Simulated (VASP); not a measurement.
# LiCl: NMR shieldings

Aim: NMR shielding tensors and field gradients of LiCl. The cell is of the wurtzite type, one of the forms listed for this formula. The start is a computed cell from the Materials Project.

Program: VASP 6.6.1. Level of theory: LDA; plane waves and PAW (Cl, Li_sv), in the first sound run; inputs show where later runs differ. Results are calculated unless marked as measured.

Most raw output is cut from this account.

### Step 1. The structure

It takes space group P6_3mc (No. 186, hexagonal). Conventional cell: a = 3.925 Å, b = 3.925 Å, c = 6.357 Å, α = 90.00°, β = 90.00°, γ = 120.00°. Nearest to Cl lie 4 Li at 2.40 Å. Li has 4 Cl at 2.40 Å nearest. Farther neighbours and most contacts between anions are not listed.

### Step 2. Ground state

Linear response needs an insulator, so the gap is checked first.

File INCAR:

```
SYSTEM = LiCl
PREC = Accurate
ENCUT = 650
EDIFF = 1E-07
NELM = 100
ISMEAR = 0
SIGMA = 0.01
LREAL = .FALSE.
ALGO = Normal
GGA = CA
NBANDS = 16
LORBIT = 11
LWAVE = .FALSE.
LCHARG = .FALSE.
KPAR = 4
```

File POSCAR:

```
LiCl
1.0
    3.9248822083      0.0000000000      0.0000000000
   -1.9624411042      3.3990476993      0.0000000000
    0.0000000000      0.0000000000      6.3571610000
Cl Li
2 2
Direct
    0.3333333333      0.6666666667      0.9989840000
    0.6666666667      0.3333333333      0.4989840000
    0.3333333333      0.6666666667      0.3760170000
    0.6666666667      0.3333333333      0.8760170000
```

File KPOINTS:

```
Automatic mesh
0
Gamma
6 6 3
0 0 0
```

Potentials, in the order of the species: Cl and Li_sv (PBE family, release 64).

Launch:

```sh
mpirun -np 4 vasp_std
```

Elapsed: 12 s, on 4 MPI ranks of Intel Xeon Platinum 8488C (Sapphire Rapids), shared host; peak memory 0.81 GiB; 46 s of CPU time.

The gap is read on the k-mesh alone, so it is an upper bound where the band edges lie off the mesh. The PAW data sets were made with PBE, though LDA sets exist; this is a small mismatch.

A gap read on the k-mesh alone can miss the band edges.

Numbers from this step:

```yaml
free_energy_toten: -16.03 eV
fermi_energy: -1.406 eV
pressure: -2.689 GPa
gap_on_the_k_mesh: 5.522 eV
least_direct_gap_on_the_k_mesh: 5.522 eV
```

The cell has a gap of 5.52 eV on this mesh and a pressure of -2.7 GPa, which holds the misfit of the given cell and coordinates with this functional, and any error of cutoff, mesh and data sets.

### Step 3. Shielding tensors

This step: chemical shifts by linear response (GIPAW), LDA; plane waves and PAW (Cl, Li_sv) (VASP 6.6.1).

LCHIMAG computes the induced currents by linear response. It needs tightly converged orbitals and a cutoff well above the default; LEFG adds the field gradients at no cost.

File INCAR:

```
SYSTEM = LiCl
PREC = Accurate
ENCUT = 700
EDIFF = 1E-09
NELM = 100
ISMEAR = 0
SIGMA = 0.01
LREAL = .FALSE.
ALGO = Normal
GGA = CA
NBANDS = 16
LWAVE = .FALSE.
LCHARG = .FALSE.
KPAR = 4
LCHIMAG = .TRUE.
LEFG = .TRUE.
DQ = 0.001
ICHIBARE = 1
LNMR_SYM_RED = .TRUE.
```

POSCAR is that of step 2.

KPOINTS is that of step 2.

The projector-augmented-wave data sets are Cl and Li_sv (LDA family, release 64).

Launch:

```sh
mpirun -np 4 vasp_std
```

Run time: 7.2 min. Hardware: 4 MPI ranks; peak memory 1.6 GiB.

This step gave:

| Item | Value |
| --- | --- |
| free energy (TOTEN) | -15.96 eV |
| Fermi energy | -1.387 eV |
| pressure | -2.792 GPa |
| gap on the k-mesh | 5.524 eV |
| least direct gap on the k-mesh | 5.524 eV |

Valence and core; the G = 0 term is that of a spherical sample. NMR shielding, by row:

| atom | isotropic shielding (ppm) | span (ppm) | skew | isotropic shielding without the G = 0 term (ppm) |
| --- | --- | --- | --- | --- |
| Cl1 | 950.5 | 6.588 | 0.9876 | 941.7 |
| Cl2 | 950.5 | 6.588 | 0.9876 | 941.7 |
| Li3 | 87.48 | 0.0652 | 0.1822 | 78.67 |
| Li4 | 87.48 | 0.0652 | 0.1822 | 78.67 |

Electric field gradients, by row:

```
atom  Vxx (V/Å²)  Vyy (V/Å²)  Vzz (V/Å²)  asymmetry
 Cl1      -0.354      -0.354       0.708      0.001
 Cl2      -0.354      -0.354       0.708      0.001
 Li3       0.006       0.005      -0.011          -
 Li4       0.006       0.005      -0.011          -
```

### Step 4. Outcome

| Item | Value |
| --- | --- |
| Cl, isotropic shielding | 950.5 ppm |
| Li, isotropic shielding | 87.5 ppm |

At LDA the isotropic shieldings are Cl 950.5 ppm; Li 87.5 ppm. The widest tensor is that of Cl1, with a span (largest less smallest principal value) of 6.59 ppm. The largest field gradient is Vzz = 0.708 V/Å² at Cl1. Shifts were not obtained, since a shift is the shielding of a reference compound, computed alike, less these values. The G = 0 term is the part set by the sample's shape, taken here for a sphere. No finer mesh was run. The cell is of the wurtzite type, one of the forms listed for this formula.

[Lines on the potential files, build, host, timing and source positions are cut from VASP's logs without a mark.]

[Logs are printed without paths, hosts, clocks, repeated set-up lines and the standing remarks that a program may print on its own settings, such as how far it seeks lower states.]

[Hosts, paths, dates, database ids (printed as entryN), source tags and the programs' standing remarks are cut or masked in the printed files.]
